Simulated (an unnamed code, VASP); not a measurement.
## Cross-check of Ni (Fm-3m) between VASP and the unnamed code

Wanted: the spread between two codes on one cell, functional and k mesh. The cell is taken from a series of runs on this material, whose earlier steps may have relaxed, scaled, displaced or heated it; both programs get it as it stands.

Calculated with the unnamed code; plane waves, with VASP 6.6.1 beside it; PBEsol.

### 1. The starting structure

The cell holds 64 atoms: 64 Ni. Its edges and angles: a = 9.795 Å, b = 9.795 Å, c = 9.795 Å, α = 60.0°, β = 60.0°, γ = 60.0°.

### 2. The unnamed code: single point, PBEsol

The unnamed code runs on its default PAW (the set named soft_2) files.

A single point takes one fixed geometry, so differences don't come from the geometry; what else differs is listed under the comparison.

File input.yaml:

```yaml
crystal:
  lattice:
    - [0.0, 6.9261693552, 6.9261693552]
    - [6.9261693552, 0.0, 6.9261693552]
    - [6.9261693552, 6.9261693552, 0.0]
  atoms:
    - { symbol: Ni, position: [0.0, 0.0, 0.0], spin: 0.7 }
    - { symbol: Ni, position: [0.0, 0.0, 0.25], spin: 0.7 }
    - { symbol: Ni, position: [0.0, 0.0, 0.5], spin: 0.7 }
    - { symbol: Ni, position: [0.0, 0.0, 0.75], spin: 0.7 }
    - { symbol: Ni, position: [0.0, 0.25, 0.0], spin: 0.7 }
    - { symbol: Ni, position: [0.0, 0.25, 0.25], spin: 0.7 }
    - { symbol: Ni, position: [0.0, 0.25, 0.5], spin: 0.7 }
    - { symbol: Ni, position: [0.0, 0.25, 0.75], spin: 0.7 }
    - { symbol: Ni, position: [0.0, 0.5, 0.0], spin: 0.7 }
    - { symbol: Ni, position: [0.0, 0.5, 0.25], spin: 0.7 }
    - { symbol: Ni, position: [0.0, 0.5, 0.5], spin: 0.7 }
    - { symbol: Ni, position: [0.0, 0.5, 0.75], spin: 0.7 }
    - { symbol: Ni, position: [0.0, 0.75, 0.0], spin: 0.7 }
    - { symbol: Ni, position: [0.0, 0.75, 0.25], spin: 0.7 }
    - { symbol: Ni, position: [0.0, 0.75, 0.5], spin: 0.7 }
    - { symbol: Ni, position: [0.0, 0.75, 0.75], spin: 0.7 }
    - { symbol: Ni, position: [0.25, 0.0, 0.0], spin: 0.7 }
    - { symbol: Ni, position: [0.25, 0.0, 0.25], spin: 0.7 }
    - { symbol: Ni, position: [0.25, 0.0, 0.5], spin: 0.7 }
    - { symbol: Ni, position: [0.25, 0.0, 0.75], spin: 0.7 }
    - { symbol: Ni, position: [0.25, 0.25, 0.0], spin: 0.7 }
    - { symbol: Ni, position: [0.25, 0.25, 0.25], spin: 0.7 }
    - { symbol: Ni, position: [0.25, 0.25, 0.5], spin: 0.7 }
    - { symbol: Ni, position: [0.25, 0.25, 0.75], spin: 0.7 }
    - { symbol: Ni, position: [0.25, 0.5, 0.0], spin: 0.7 }
    - { symbol: Ni, position: [0.25, 0.5, 0.25], spin: 0.7 }
    - { symbol: Ni, position: [0.25, 0.5, 0.5], spin: 0.7 }
    - { symbol: Ni, position: [0.25, 0.5, 0.75], spin: 0.7 }
    - { symbol: Ni, position: [0.25, 0.75, 0.0], spin: 0.7 }
    - { symbol: Ni, position: [0.25, 0.75, 0.25], spin: 0.7 }
    - { symbol: Ni, position: [0.25, 0.75, 0.5], spin: 0.7 }
    - { symbol: Ni, position: [0.25, 0.75, 0.75], spin: 0.7 }
    - { symbol: Ni, position: [0.5, 0.0, 0.0], spin: 0.7 }
    - { symbol: Ni, position: [0.5, 0.0, 0.25], spin: 0.7 }
    - { symbol: Ni, position: [0.5, 0.0, 0.5], spin: 0.7 }
    - { symbol: Ni, position: [0.5, 0.0, 0.75], spin: 0.7 }
    - { symbol: Ni, position: [0.5, 0.25, 0.0], spin: 0.7 }
    - { symbol: Ni, position: [0.5, 0.25, 0.25], spin: 0.7 }
    - { symbol: Ni, position: [0.5, 0.25, 0.5], spin: 0.7 }
    - { symbol: Ni, position: [0.5, 0.25, 0.75], spin: 0.7 }
    - { symbol: Ni, position: [0.5, 0.5, 0.0], spin: 0.7 }
    - { symbol: Ni, position: [0.5, 0.5, 0.25], spin: 0.7 }
    - { symbol: Ni, position: [0.5, 0.5, 0.5], spin: 0.7 }
    - { symbol: Ni, position: [0.5, 0.5, 0.75], spin: 0.7 }
    - { symbol: Ni, position: [0.5, 0.75, 0.0], spin: 0.7 }
    - { symbol: Ni, position: [0.5, 0.75, 0.25], spin: 0.7 }
    - { symbol: Ni, position: [0.5, 0.75, 0.5], spin: 0.7 }
    - { symbol: Ni, position: [0.5, 0.75, 0.75], spin: 0.7 }
    - { symbol: Ni, position: [0.75, 0.0, 0.0], spin: 0.7 }
    - { symbol: Ni, position: [0.75, 0.0, 0.25], spin: 0.7 }
    - { symbol: Ni, position: [0.75, 0.0, 0.5], spin: 0.7 }
    - { symbol: Ni, position: [0.75, 0.0, 0.75], spin: 0.7 }
    - { symbol: Ni, position: [0.75, 0.25, 0.0], spin: 0.7 }
    - { symbol: Ni, position: [0.75, 0.25, 0.25], spin: 0.7 }
    - { symbol: Ni, position: [0.75, 0.25, 0.5], spin: 0.7 }
    - { symbol: Ni, position: [0.75, 0.25, 0.75], spin: 0.7 }
    - { symbol: Ni, position: [0.75, 0.5, 0.0], spin: 0.7 }
    - { symbol: Ni, position: [0.75, 0.5, 0.25], spin: 0.7 }
    - { symbol: Ni, position: [0.75, 0.5, 0.5], spin: 0.7 }
    - { symbol: Ni, position: [0.75, 0.5, 0.75], spin: 0.7 }
    - { symbol: Ni, position: [0.75, 0.75, 0.0], spin: 0.7 }
    - { symbol: Ni, position: [0.75, 0.75, 0.25], spin: 0.7 }
    - { symbol: Ni, position: [0.75, 0.75, 0.5], spin: 0.7 }
    - { symbol: Ni, position: [0.75, 0.75, 0.75], spin: 0.7 }
magnetization:
  spin_polarized: true
basis:
  ecutwfc: 420
  xc_grid: 2
hamiltonian:
  xc: pbesol
kpoints:
  mp_grid: { grid: [3, 3, 3] }
scf:
  occupations: { method: methfessel_paxton, width: 0.1 }
  max_iter: 120
output:
  forces: true
```

Run with:

```
dft run input.yaml --threads 4 --pin off --max-ram 14131MiB --backend cpu --events-out ev --progress --plain --runs-dir out
```

Numbers of over 12 decimals in the logs are rounded to 6 here.

Output:

```text
Engine: dft, aarch64-unknown-linux-gnu
Pseudopotentials: kind: paw
Pseudopotential: Ni, paw, valence charge 18, recommended cutoff 420 eV (normal), Ni.paw
Functional definition: PBEsol
  exchange = pbesol_x
  correlation = pbesol_c
Crystal: 64 atoms, lattice volume = 664.522 Å³
Basis set: ecut = 420 eV, 12939 PW (Γ), exchange–correlation on 144×144×144 points (8 copies of the dense FFT grid, shifted against one another)
Bands: 719, of which v1, the nominal top of the filled ones, is band 576 counted from 1 (575 counted from 0)
Symmetry: 3072 space group operations
Space group: Fm-3m (ITA 225), of the structure as read, at distance tolerance 8.7e-5 Å
Magnetic group: BNS 225.116 (UNI 1618), of the structure as read, at distance tolerance 8.7e-5 Å
k-points: 4 of 27
Non-local potential: Ni, projectors of the file, l = 0: 3, l = 1: 2, l = 2: 3, l = 3: 1
PAW form: soft (Blöchl's): semilocal exchange-correlation on the pseudo side does not see the compensation charge
PAW frozen core: Ni, regenerated for the run's functional, and the local potential with it (the file was generated under x = pbe(κ = 0.804, μ = 0.219515), c = pbe(β = 0.066725))
PAW one-centre angular grid: Ni, 590 points (default); XC on 64 Gauss nodes
Initial density: superposition of atomic densities (chi_scale 0.1, normalization cell)
Starting moments: Σ|m| = 44.8 μB on 64 of 64 sites
Initial wavefunctions: pseudopotential atomic-orbital guess
Functional: x = pbesol(κ = 0.804, μ = 0.123457), c = pbesol(β = 0.046)
SCF iter   1: F=—  HF=-371475.751328 eV  |F-HF|=—  |Δ(HF+E_count)|=         —  Δρ=1.04e-1 (↑1.98e-2 ↓1.04e-1)  dr2=5.74e1  dr2_m=1.17e1  M=53.749 μB ∫|m|=56.430 μB  β_m=0.30  ethr=3.10e-3  ⟨swp⟩=4.8  Hψ=17082  notcnv=0  defer=123
Mixer restart at iter 1: flushing history
preconditioner: auto → Kerker (q_TF=auto, 2.990 Å⁻¹)  [metal: Δε(μ)=0.016 eV  Ē_g=8.612 eV  σ=0.100 eV  W_gap=0.09  n_scr=306 (ndim 8)  ℏωp=36.4 eV  f_vac=0.000  D(μ)=78.90/eV (n_scr^D=1138)]
spin=Collinear: Kerker preconditioning applied to the charge; magnetization (m = ρ↑ − ρ↓) channel mixes plain (no charge-response kernel on spin).
SCF iter   2: F=—  HF=-371461.038490 eV  |F-HF|=—  |Δ(HF+E_count)|=    1.47e1  Δρ=3.24e-2 (↑3.24e-2 ↓3.02e-2)  dr2=8.75e-1  dr2_m=5.19e0  M=52.258 μB ∫|m|=55.434 μB  β_m=0.33  ethr=3.10e-3  ⟨swp⟩=2.6  Hψ=9019  notcnv=0  defer=865
SCF iter   3: F=—  HF=-371483.661043 eV  |F-HF|=—  |Δ(HF+E_count)|=    2.26e1  Δρ=2.47e-2 (↑2.47e-2 ↓9.76e-3)  dr2=1.15e0  dr2_m=1.24e0  M=49.894 μB ∫|m|=53.506 μB  β_m=0.54  ethr=7.60e-5  ⟨swp⟩=2.0  Hψ=10964  notcnv=0  defer=894
SCF iter   4: F=—  HF=-371511.987709 eV  |F-HF|=—  |Δ(HF+E_count)|=    2.83e1  Δρ=2.00e-2 (↑1.35e-2 ↓2.00e-2)  dr2=4.08e0  dr2_m=1.16e-1  M=45.275 μB ∫|m|=50.116 μB  β_m=0.77  ethr=7.60e-5  ⟨swp⟩=2.2  Hψ=10103  notcnv=0  defer=894
SCF iter   5: F=—  HF=-371518.304099 eV  |F-HF|=—  |Δ(HF+E_count)|=    6.32e0  Δρ=4.13e-3 (↑4.13e-3 ↓2.01e-3)  dr2=1.80e-1  dr2_m=1.11e-2  M=43.230 μB ∫|m|=48.500 μB  β_m=0.89  ethr=7.60e-5  ⟨swp⟩=2.0  Hψ=10335  notcnv=0  defer=890
SCF iter   6: F=—  HF=-371518.444829 eV  |F-HF|=—  |Δ(HF+E_count)|=   1.41e-1  Δρ=6.96e-4 (↑5.26e-4 ↓6.96e-4)  dr2=7.31e-3  dr2_m=3.13e-4  M=43.032 μB ∫|m|=48.298 μB  β_m=0.94  ethr=1.56e-5  ⟨swp⟩=2.0  Hψ=8507  notcnv=0  defer=888
SCF iter   7: F=—  HF=-371518.443761 eV  |F-HF|=—  |Δ(HF+E_count)|=   1.07e-3  Δρ=8.08e-4 (↑4.05e-4 ↓8.08e-4)  dr2=6.08e-3  dr2_m=3.72e-4  M=43.123 μB ∫|m|=48.387 μB  β_m=0.97  ethr=6.35e-7  ⟨swp⟩=2.5  Hψ=9465  notcnv=0  defer=888
SCF iter   8: F=—  HF=-371518.445002 eV  |F-HF|=—  |Δ(HF+E_count)|=   1.24e-3  Δρ=1.35e-4 (↑1.35e-4 ↓1.35e-4)  dr2=2.85e-4  dr2_m=6.52e-9  M=43.055 μB ∫|m|=48.341 μB  β_m=0.98  ethr=5.28e-7  ⟨swp⟩=2.0  Hψ=8208  notcnv=0  defer=886
SCF iter   9: F=—  HF=-371518.445076 eV  |F-HF|=—  |Δ(HF+E_count)|=   7.37e-5  Δρ=4.07e-5 (↑2.53e-5 ↓4.07e-5)  dr2=1.65e-5  dr2_m=4.59e-7  M=43.063 μB ∫|m|=48.348 μB  β_m=0.99  ethr=2.47e-8  ⟨swp⟩=2.0  Hψ=7936  notcnv=0  defer=886
SCF iter  10: F=—  HF=-371518.153691 eV  |F-HF|=—  |Δ(HF+E_count)|=         —  Δρ=2.51e-3 (↑2.04e-3 ↓2.51e-3)  dr2=1.01e-3  dr2_m=3.07e-2  M=43.977 μB ∫|m|=49.163 μB  β_m=0.99  ethr=1.43e-9  ⟨swp⟩=2.0  Hψ=9250  notcnv=0  defer=887
Mixer restart at iter 10: flushing history
iteration 10: the input's own smearing fills from here on; a Gaussian of 0.1 eV has filled iterations ahead of it
SCF iter  11: F=—  HF=-371518.159200 eV  |F-HF|=—  |Δ(HF+E_count)|=   5.51e-3  S|Δr|=    0.00e0  Δρ=1.13e-3 (↑1.13e-3 ↓7.95e-4)  dr2=4.27e-4  dr2_m=5.54e-3  M=44.266 μB ∫|m|=49.516 μB  β_m=0.99  ethr=1.43e-9  ⟨swp⟩=2.9  Hψ=12279  notcnv=0  defer=887
SCF iter  12: F=—  HF=-371518.163032 eV  |F-HF|=—  |Δ(HF+E_count)|=   3.83e-3  S|Δr|=    0.00e0  Δρ=1.07e-3 (↑7.27e-4 ↓1.07e-3)  dr2=1.05e-2  dr2_m=1.90e-4  M=44.463 μB ∫|m|=49.791 μB  β_m=0.69  ethr=1.43e-9  ⟨swp⟩=3.2  Hψ=14316  notcnv=0  defer=887
SCF iter  13: F=—  HF=-371518.160117 eV  |F-HF|=—  |Δ(HF+E_count)|=   2.92e-3  S|Δr|=    0.00e0  Δρ=9.47e-5 (↑5.21e-5 ↓9.47e-5)  dr2=9.87e-6  dr2_m=2.24e-5  M=44.445 μB ∫|m|=49.779 μB  β_m=0.84  ethr=1.43e-9  ⟨swp⟩=3.0  Hψ=14278  notcnv=0  defer=887
SCF iter  14: F=—  HF=-371518.160144 eV  |F-HF|=—  |Δ(HF+E_count)|=   2.72e-5  S|Δr|=    0.00e0  Δρ=4.98e-5 (↑4.98e-5 ↓2.47e-5)  dr2=2.23e-6  dr2_m=8.33e-6  M=44.430 μB ∫|m|=49.773 μB  β_m=0.92  ethr=8.57e-10  ⟨swp⟩=2.0  Hψ=7336  notcnv=0  defer=887
SCF iter  15: F=-371518.160146 eV  HF=-371518.160146 eV  |F-HF|=1.98e-8  |Δ(HF+E_count)|=   1.34e-6  S|Δr|=    0.00e0  Δρ=2.36e-6 (↑8.64e-7 ↓2.36e-6)  dr2=1.77e-8  dr2_m=6.76e-9  M=44.436 μB ∫|m|=49.784 μB  ethr=8.68e-12  ⟨swp⟩=2.9  Hψ=18619  notcnv=0
SCF 1 converged in 15 iterations: F = -371518.160146 eV  dr2 = 1.77e-8
  greatest PAW one-centre occupation: 1.001 electrons in one spin orbital (limit 2), on the Ni atom at site 63 (counted from 0), in its partial waves of l = 1
this state was not tested for a lower state beside it, because cold or Methfessel-Paxton smearing, or corrected tetrahedra, fill the levels in a way that the test cannot read (fill_not_monotonic; see scf.lower_state_search)
SCF converged after 15 iterations
Magnetization: 44.4364 μB (598.2182 up, 553.7818 down)
Absolute magnetization: 49.8382 μB (∫|ρ↑−ρ↓|, with the PAW one-centre terms)
Spin contamination: 0.4143 ħ² per cell (⟨S²⟩ above its minimum at these occupations)
Per-site moments (μB) at R_I (Å): [(0.730761, 1.010118), (0.730761, 1.010118), (0.730761, 1.010118), (0.730761, 1.010118), (0.730761, 1.010118), (0.730761, 1.010118), (0.730761, 1.010118), (0.730761, 1.010118), (0.730761, 1.010118), (0.730761, 1.010118), (0.730761, 1.010118), (0.730761, 1.010118), (0.730761, 1.010118), (0.730761, 1.010118), (0.730761, 1.010118), (0.730761, 1.010118), (0.730761, 1.010118), (0.730761,  [...]
Free energy (F): -371518.160146 eV
Harris-Foulkes:  -371518.160146 eV  (|F-HF|=1.98e-8)
Internal energy: -371518.142839 eV  (E = F + TS)
E sigma→0 (E₀):  -371518.155819 eV
Entropy (-TS):   -0.017307 eV (-0.270 meV/atom)
Fermi energy:    19.100893 eV
--- Per-component energies (eV) ---
  E_band       = -17190.049276
  E_kinetic    = 18120.308158
  E_local      = -214880.003273  (includes V_loc(G=0)·N_el)
  E_nonlocal   = 40681.843282
  E_hartree    = 89651.684667
  E_xc         = -5434.566532
  E_vxc        = -7034.198814  (∫ρ·V_xc dr)
  E_paw        = -102014.088833  (= ΣΔE_a)
  E_vpaw       = -33381.335025  (= ΣTr[D̂ρ^β])
  E_aug_tail   = 0.030757  (compensation charges beyond the density's cutoff)
  E_ewald      = -197655.977551
  E_core_change = 12.626486  (= ΣΔE_core)
  E_smearing   = -0.017307  (= −TS)
  E_closure    = 0.000000  (closes the sum)
  Σ components = -371518.160146   (vs F -371518.160146, Δ=0.00e0)
--- Forces (eV/Å), atoms counted from 1 ---
  atom   1  Ni    -0.00000000    -0.00000000    -0.00000000
  atom   2  Ni    -0.00000000     0.00000000    -0.00000000
  atom   3  Ni    -0.00000000     0.00000000     0.00000000
  atom   4  Ni     0.00000000    -0.00000000    -0.00000000
  atom   5  Ni     0.00000000    -0.00000000    -0.00000000
  atom   6  Ni    -0.00000000     0.00000000    -0.00000000
  atom   7  Ni    -0.00000000     0.00000000    -0.00000000
  atom   8  Ni    -0.00000000    -0.00000000     0.00000000
  atom   9  Ni     0.00000000     0.00000000    -0.00000000
  atom  10  Ni     0.00000000    -0.00000000    -0.00000000
  atom  11  Ni     0.00000000     0.00000000     0.00000000
  atom  12  Ni     0.00000000    -0.00000000     0.00000000
  atom  13  Ni     0.00000000    -0.00000000    -0.00000000
  atom  14  Ni    -0.00000000     0.00000000    -0.00000000
  atom  15  Ni     0.00000000    -0.00000000    -0.00000000
  atom  16  Ni     0.00000000     0.00000000     0.00000000
  atom  17  Ni     0.00000000     0.00000000    -0.00000000
  atom  18  Ni     0.00000000    -0.00000000    -0.00000000
  atom  19  Ni     0.00000000     0.00000000    -0.00000000
  atom  20  Ni     0.00000000     0.00000000     0.00000000
  atom  21  Ni    -0.00000000     0.00000000     0.00000000
  atom  22  Ni    -0.00000000     0.00000000    -0.00000000
  atom  23  Ni     0.00000000     0.00000000     0.00000000
  atom  24  Ni    -0.00000000     0.00000000    -0.00000000
[...]
atom  57  Ni     0.00000000    -0.00000000    -0.00000000
  atom  58  Ni    -0.00000000     0.00000000     0.00000000
  atom  59  Ni     0.00000000    -0.00000000    -0.00000000
  atom  60  Ni     0.00000000    -0.00000000     0.00000000
  atom  61  Ni     0.00000000    -0.00000000    -0.00000000
  atom  62  Ni    -0.00000000    -0.00000000    -0.00000000
  atom  63  Ni     0.00000000    -0.00000000     0.00000000
  atom  64  Ni     0.00000000     0.00000000     0.00000000
  max |Σ_I F_I| component: 6.77e-26 eV/Å
```

Run time: 3.8 min. Hardware: 4 threads of Arm Neoverse V2, shared host; peak memory 8.2 GiB.

[end of part 1 of 2]

[Lines on the potential files, build, host, timing and source positions are cut from VASP's logs without a mark.]

[Logs are printed without paths, hosts, clocks, repeated set-up lines and the standing remarks that a program may print on its own settings, such as how far it seeks lower states.]

[Hosts, paths, dates, database ids (printed as entryN), source tags and the programs' standing remarks are cut or masked in the printed files.]

[VASP runs that did not converge can be left out without a line of their own.]
